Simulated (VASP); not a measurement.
# CdPd (P4/mmm) in VASP: relaxation of the atoms with r2SCAN

Aim: the relaxation of the atoms of CdPd with r2SCAN.

Program: VASP 6.6.1. These are calculated values, not measurements. Logs are shortened: lines on timing, memory, paths and dates and some standing lists are left out, and cuts for length are marked.

## (1) The cell of the first run

Symmetry: P4/mmm, No. 123, tetragonal system. The conventional cell has a = 3.066 Å, b = 3.066 Å, c = 3.677 Å, α = 90.00°, β = 90.00°, γ = 90.00°. Cd (site symmetry 4/mmm) has 8 Pd at 2.84 Å and 6 Cd at 3.07 to 3.68 Å within 3.7 Å. Pd (site symmetry 4/mmm) has 8 Cd at 2.84 Å and 6 Pd at 3.07 to 3.68 Å within 3.7 Å.

## (2) Relaxation of the atoms, r2SCAN

The input, POSCAR:

```
CdPd
1.0
    3.0658529000      0.0000000000      0.0000000000
    0.0000000000      3.0658529000      0.0000000000
    0.0000000000      0.0000000000      3.6769485400
Cd Pd
1 1
Direct
    0.0000000000      0.0000000000      0.0000000000
    0.5000000000      0.5000000000      0.5000000000
```

The input, INCAR.step1:

```
PREC = Accurate
ENCUT = 520
ISMEAR = -1
SIGMA = 0.1
LREAL = False
LASPH = True
NELM = 80
GGA = PE
ALGO = Normal
EDIFF = 1E-4
LWAVE = True
LCHARG = False
```

The input, INCAR.step2:

```
PREC = Accurate
ENCUT = 520
EDIFF = 1E-7
ISMEAR = -1
SIGMA = 0.1
LREAL = False
LASPH = True
NELM = 80
ALGO = Normal
ISIF = 2
LWAVE = False
LCHARG = False
METAGGA = R2SCAN
LMIXTAU = True
IBRION = 2
NSW = 50
EDIFFG = -0.01
ISTART = 1
```

The input, KPOINTS:

```
regular mesh
0
Gamma
  11 11 9
```

Potentials or basis: VASP PAW PBE potentials, release 64 (Cd, Pd).

Started as:

```bash
$ cat potpaw_PBE.64/Cd/POTCAR potpaw_PBE.64/Pd/POTCAR > POTCAR
$ cp INCAR.step1 INCAR
$ mpirun -np 1 vasp_std > vasp.out
$ cp INCAR.step2 INCAR
$ mpirun -np 1 vasp_std > vasp.out
```

OUTCAR:

```text
PREC = Accurate
   ENCUT = 520
   EDIFF = 1E-7
   ISMEAR = -1
   LREAL = False
   LASPH = True
   NELM = 80
   ISIF = 2
   METAGGA = R2SCAN
   IBRION = 2
   NSW = 50
   EDIFFG = -0.01
   ISTART = 1

 ion  position               nearest neighbor table
   1  0.000  0.000  0.000-   2 2.84   2 2.84   2 2.84   2 2.84   2 2.84   2 2.84   2 2.84   2 2.84

   2  0.500  0.500  0.500-   1 2.84   1 2.84   1 2.84   1 2.84   1 2.84   1 2.84   1 2.84   1 2.84

  LATTYP: Found a simple tetragonal cell.
 ALAT       =     3.0658529000
 C/A-ratio  =     1.1993232095

  Lattice vectors:

 A1 = (   3.0658529000,   0.0000000000,   0.0000000000)
 A2 = (   0.0000000000,   3.0658529000,   0.0000000000)
 A3 = (   0.0000000000,   0.0000000000,   3.6769485400)

Analysis of symmetry for initial positions (statically):
=====================================================================
 Subroutine PRICEL returns:
 Original cell was already a primitive cell.

 Routine SETGRP: Setting up the symmetry group for a
 simple tetragonal supercell.

 Subroutine GETGRP returns: Found 16 space group operations
 (whereof 16 operations were pure point group operations)
 out of a pool of 16 trial point group operations.

The static configuration has the point symmetry D_4h.

Analysis of symmetry for dynamics (positions and initial velocities):
=====================================================================
 Subroutine PRICEL returns:
 Original cell was already a primitive cell.

 Routine SETGRP: Setting up the symmetry group for a
 simple tetragonal supercell.

 Subroutine GETGRP returns: Found 16 space group operations
 (whereof 16 operations were pure point group operations)
 out of a pool of 16 trial point group operations.

The dynamic configuration has the point symmetry D_4h.

 Subroutine INISYM returns: Found 16 space group operations
 (whereof 16 operations are pure point group operations),
 and found     1 'primitive' translations

----------------------------------------------------------------------------------------

                                     Primitive cell

  volume of cell :      34.5613

  direct lattice vectors                    reciprocal lattice vectors
     3.065852900  0.000000000  0.000000000     0.326173509  0.000000000  0.000000000
     0.000000000  3.065852900  0.000000000     0.000000000  0.326173509  0.000000000
     0.000000000  0.000000000  3.676948540     0.000000000  0.000000000  0.271964644

  length of vectors
     3.065852900  3.065852900  3.676948540     0.326173509  0.326173509  0.271964644

  position of ions in fractional coordinates (direct lattice)
     0.000000000  0.000000000  0.000000000
     0.500000000  0.500000000  0.500000000

  ion indices of the primitive-cell ions
   primitive index   ion index
                 1           1
                 2           2

----------------------------------------------------------------------------------------

 KPOINTS: regular mesh

Automatic generation of k-mesh.
 Grid dimensions read from file:
 generate k-points for:   11   11    9

 Generating k-lattice:

  Cartesian coordinates                     Fractional coordinates (reciprocal lattice)
     0.029652137  0.000000000  0.000000000     0.090909091  0.000000000  0.000000000
     0.000000000  0.029652137  0.000000000     0.000000000  0.090909091  0.000000000
     0.000000000  0.000000000  0.030218294     0.000000000  0.000000000  0.111111111

  Length of vectors
     0.029652137  0.029652137  0.030218294

  Shift w.r.t. Gamma in fractional coordinates (k-lattice)
     0.000000000  0.000000000  0.000000000

 Subroutine IBZKPT returns following result:
 ===========================================

 Found    105 irreducible k-points:

 Following reciprocal coordinates:
            Coordinates               Weight
  0.000000  0.000000  0.000000      1.000000
  0.090909  0.000000  0.000000      4.000000
  0.181818  0.000000  0.000000      4.000000
  0.272727  0.000000  0.000000      4.000000
  0.363636  0.000000  0.000000      4.000000
  0.454545  0.000000  0.000000      4.000000
[... 16 lines left out ...]
  0.090909  0.000000  0.111111      8.000000
  0.181818  0.000000  0.111111      8.000000
 [... further k-points ...]
   k-points           NKPTS =    105   k-points in BZ     NKDIM =    105   number of bands    NBANDS=     15
   number of dos      NEDOS =    301   number of ions     NIONS =      2
   total plane-waves  NPLWV =  16128
   dimension x,y,z NGX =    24 NGY =   24 NGZ =   28
   dimension x,y,z NGXF=    48 NGYF=   48 NGZF=   56
   ions per type =               1   1
   NGX,Y,Z   is equivalent  to a cutoff of  13.01, 13.01, 12.66 a.u.
   NGXF,Y,Z  is equivalent  to a cutoff of  26.03, 26.03, 25.32 a.u.
 SYSTEM =  unknown system
   PREC   = accura    normal or accurate (medium, high low for compatibility)
   ISTART =      1    job   : 0-new  1-cont  2-samecut
   ICHARG =      0    charge: 1-file 2-atom 10-const
   ISPIN  =      1    spin polarized calculation?
   LNONCOLLINEAR =      F non collinear calculations
   LSORBIT =      F    spin-orbit coupling
   LASPH  =      T    aspherical Exc in radial PAW
   ENCUT  =  520.0 eV  38.22 Ry    6.18 a.u.   5.70  5.70  6.84*2*pi/ulx,y,z
   NELM   =     80;   NELMIN=  2; NELMDL=  0     # of ELM steps
   EDIFF  = 0.1E-06   stopping-criterion for ELM
   LREAL  =      F    real-space projection
   EDIFFG = -.1E-01   stopping-criterion for IOM
   NSW    =     50    number of steps for IOM
   IBRION =      2    ionic relax: 0-MD 1-quasi-New 2-CG
   NFREE  =      1    steps in history (QN), initial steepest desc. (CG)
   ISIF   =      2    stress and relaxation
   ISYM   =      2    0-nonsym 1-usesym 2-fastsym
   POTIM  = 0.5000    time-step for ionic-motion
   TEBEG  =    0.0;   TEEND  =   0.0 temperature during run
   PSTRESS=    0.0 pullay stress
   NELECT =      22.0000    total number of electrons
   NUPDOWN=      -1.0000    fix difference up-down
   EMIN   =  10.00;   EMAX   =-10.00  energy-range for DOS
   EFERMI =   0.00;   METHOD = LEGACY
   ISMEAR =    -1;   SIGMA  =   0.10  broadening in eV -4-tet -1-fermi 0-gaus
   EFERMI_NEDOS =   21; number of points for ismear=-14 and -15
   IALGO  =     38    algorithm
   IMIX   =      4    mixing-type and parameters
     AMIX     =   0.40;   BMIX     =  1.00
     AMIX_MAG =   1.60;   BMIX_MAG =  1.00
  volume/ion in A,a.u.               =      17.28       116.62
  Fermi-wavevector in a.u.,A,eV,Ry     =   1.408269  2.661243 26.983373  1.983222
  Thomas-Fermi vector in A             =   2.530444
   LORBIT       =      0    0 simple, 1 ext, 2 COOP (PROOUT), +10 PAW based schemes
   METAGGA = R2SCAN    functional components
   LHFCALC =     F    Hartree Fock is set to
   AEXX    =    0.0000 exact exchange contribution
   IVDW    =     0    specifies the selected vdW correction
   LEPSILON=     F    determine dielectric tensor
   LRPA    =     F    only Hartree local field effects (RPA)
 conjugate gradient relaxation of ions
 non-spin polarized calculation
  energy-cutoff  :      520.00
  volume of cell :       34.56
 maximum number of plane-waves:       946
 NGX is ok and might be reduce to    24
   NGX = 11   NGY = 11   NGZ = 13

 number of electron      21.9999998 magnetization

 Free energy of the ion-electron system (eV)
  ---------------------------------------------------
  ext. energy  EPLUGINS =         0.00000000
  ---------------------------------------------------
  free energy    TOTEN  =       -43.94790973 eV

  energy without entropy =      -43.93268073  energy(sigma->0) =      -43.94029523

 E-fermi :   5.9558     XC(G=0): -13.0815

 val. band max:        5.9446448349   @ k =   0.4545   0.0909   0.4444
 cond. band min:       5.9803093281   @ k =   0.4545   0.0000   0.3333
 fundamental gap:      0.0356644932
 Fermi energy:         5.9558105606

 k-point     1 :       0.0000    0.0000    0.0000
  band No.  band energies     occupation
      1      -3.8265      2.00000
      2      -3.6238      2.00000
      3      -2.8315      2.00000
      4      -2.8315      2.00000
      5      -2.6587      2.00000
      6      -2.6222      2.00000
      7       2.3718      2.00000
      8       2.6985      2.00000
      9       4.1047      2.00000
     10       4.1047      2.00000
     11       4.3742      2.00000
     12       9.2466      0.00000
     13      14.4484      0.00000
     14      14.4484      0.00000
     15      15.2416      0.00000

 k-point     2 :       0.0909    0.0000    0.0000
  band No.  band energies     occupation
      1      -3.7808      2.00000
      2      -3.5728      2.00000
      3      -2.8627      2.00000
      4      -2.8200      2.00000
      5      -2.6494      2.00000
      6      -2.5094      2.00000
      7       2.4166      2.00000
      8       2.7199      2.00000
      9       3.9172      2.00000
     10       4.0912      2.00000
     11       4.2860      2.00000
     12       9.6241      0.00000
     13      13.2646      0.00000
     14      14.7324      0.00000
     15      15.3269      0.00000

 k-point     3 :       0.1818    0.0000    0.0000
  band No.  band energies     occupation
      1      -3.6894      2.00000
      2      -3.4176      2.00000
      3      -2.9453      2.00000
      4      -2.7888      2.00000
      5      -2.7217      2.00000
      6      -2.0487      2.00000
      7       2.4788      2.00000
      8       2.8325      2.00000
      9       3.4938      2.00000
     10       4.0546      2.00000
     11       4.0623      2.00000
     12      10.6151      0.00000
     13      11.1218      0.00000
     14      15.4038      0.00000
     15      15.5420      0.00000
[... 343 lines left out ...]
 k-point    23 :       0.0909    0.0000    0.1111
  band No.  band energies     occupation
      1      -3.7679      2.00000
      2      -3.5385      2.00000
      3      -2.8781      2.00000
      4      -2.8209      2.00000
      5      -2.6449      2.00000
      6      -2.3201      2.00000
      7       2.3956      2.00000
      8       2.6925      2.00000
      9       3.8361      2.00000
     10       4.0087      2.00000
     11       4.2949      2.00000
     12       8.6234      0.00000
     13      13.5523      0.00000
     14      15.0255      0.00000
     15      16.5684      0.00000

 k-point    24 :       0.1818    0.0000    0.1111
  band No.  band energies     occupation
      1      -3.6791      2.00000
      2      -3.3807      2.00000
      3      -2.9806      2.00000
      4      -2.8030      2.00000
      5      -2.7138      2.00000
      6      -1.8544      2.00000
      7       2.4649      2.00000
      8       2.8228      2.00000
      9       3.4176      2.00000
     10       3.9400      2.00000
     11       4.1407      2.00000
     12       9.4929      0.00000
     13      11.3725      0.00000
     14      15.7976      0.00000
     15      16.7537      0.00000

 [... further k-points ...]
[... 5 lines left out ...]
  --------------------------------------------------------------------------------------
  -------------------------------------------------------------------------------------
  Total       -0.3764561     -0.3764561     -0.2915695      0.0000000      0.0000000      0.0000000
  in kB      -17.4515797    -17.4515797    -13.5164447      0.0000000      0.0000000      0.0000000
  external PRESSURE =     -16.1398680 kB  Pullay stress =       0.0000000 kB

 VOLUME and BASIS-vectors are now :
 -----------------------------------------------------------------------------
  energy-cutoff  :      520.00
  volume of cell :       34.56
      direct lattice vectors                 reciprocal lattice vectors
     3.065852900  0.000000000  0.000000000     0.326173509  0.000000000  0.000000000
     0.000000000  3.065852900  0.000000000     0.000000000  0.326173509  0.000000000
     0.000000000  0.000000000  3.676948540     0.000000000  0.000000000  0.271964644

 POSITION                                       TOTAL-FORCE (eV/Angst)
 -----------------------------------------------------------------------------------
      0.00000      0.00000      0.00000         0.000000      0.000000      0.000000
      1.53293      1.53293      1.83847         0.000000      0.000000      0.000000
 -----------------------------------------------------------------------------------
    total drift:                                0.000000      0.000000     -0.000000

  FREE ENERGIE OF THE ION-ELECTRON SYSTEM (eV)
  ---------------------------------------------------
  free  energy   TOTEN  =       -43.9479097341 eV

  energy  without entropy=      -43.9326807344  energy(sigma->0) =      -43.94029523

 reached required accuracy - stopping structural energy minimisation
```

Wall time 3.1 min (1 thread of AMD EPYC 7R43 (Zen 3), shared host); peak memory 0.16 GiB.

What came out:

| Property | Result |
| --- | --- |
| Free energy | -43.9479 eV |
| Pressure after relaxing | -1.6 GPa |
| Band gap on the k mesh | zero (bands 11 and 12 overlap by 5.21 eV) |

Final structure:
```xyz
2
Lattice="3.0659 0.0000 0.0000 0.0000 3.0659 0.0000 0.0000 0.0000 3.6769" Properties=species:S:1:pos:R:3 pbc="T T T"
Cd    0.0000    0.0000    0.0000
Pd    1.5329    1.5329    1.8385
```

Levels at points of the mesh, in eV from the Fermi level:
```
           k point  band 8  band 9  band 10  band 11  band 12  band 13  band 14  band 15
(0.00, 0.00, 0.00)   -3.26   -1.85    -1.85    -1.58     3.29     8.49     8.49     9.29
```

Caveat: the relaxation stopped at its first step, so nothing moved; the PAW data sets were made with another functional, which shifts forces and pressure a little.
